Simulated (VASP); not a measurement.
Here is a VASP 6.6.1 calculation.

The input INCAR:

```
SYSTEM = Hf8Os7
ALGO = Normal ; EDIFF = 1E-6
ENCUT = 520 ; GGA = PE
ISIF = 2 ; ISMEAR = -1
LASPH = .TRUE. ; LCHARG = .FALSE.
LREAL = Auto ; LWAVE = .FALSE.
NBANDS = 81 ; NELM = 80
PREC = Accurate ; SIGMA = 0.1
```

The input KPOINTS:

```
k-points
0
G
  2 2 2
  0 0 0
```

File POSCAR:

```
Hf8Os7
1.0
    6.5240580000      0.0000000000      0.0000000000
    0.0000000000      6.5240580000      0.0000000000
    0.0000000000      0.0000000000      6.5240580000
Os Hf
7 8
Direct
    0.2504726353      0.2502100686      0.2563445941
    0.2504743214      0.2502071563      0.7457442898
    0.2504729418      0.7502079227      0.2661637895
    0.2504749345      0.7502099154      0.7385613371
    0.7504738615      0.2502097621      1.1266789780
    0.7504749345      0.7502077695      0.2563436744
    0.7504720222      0.7502094555      0.7457452095
    0.0076542851     -0.0069711213     -0.0037511929
   -0.0069220721      0.0076035498      0.5002478519
    0.0076547449      0.5073898791     -0.0037518060
   -0.0069223787      0.4928138284      0.5002518371
    0.4932934379     -0.0069712746     -0.0037502732
    0.5078696419      0.0076040097      0.5002441732
    0.4932929781      0.5073892660     -0.0037514995
    0.5078691820      0.4928130621      0.5002475453
```

Potentials or basis: VASP PAW PBE potentials, release 64 (Os, Hf_pv).

Launch:

```bash
$ cat potpaw_PBE.64/Os/POTCAR potpaw_PBE.64/Hf_pv/POTCAR > POTCAR
$ mpirun -np 1 vasp_std > vasp.out
```

Q: What does it give for the largest force?

A: 4.690 eV/Å.

Q: What does it give for the pressure?

A: 0.3 GPa.

Q: Estimate the band gap on the k mesh.

A: None (metal or under the smearing width).

Stress tensor (GPa, compression positive):
```
 2.18  0.00  0.00
 0.00  2.18  0.00
 0.00  0.00 -3.48
```

Caveat: the k mesh is coarse (spacing up to 0.48 Å⁻¹), so the values aren't converged. Spin-orbit coupling is left out, which matters for the levels of Hf, Os.

The PBE single point behind this (15 atoms in its input) took 10 min of wall time on one MPI rank of Intel Xeon Platinum 8375C (Ice Lake). The host was shared with other jobs.
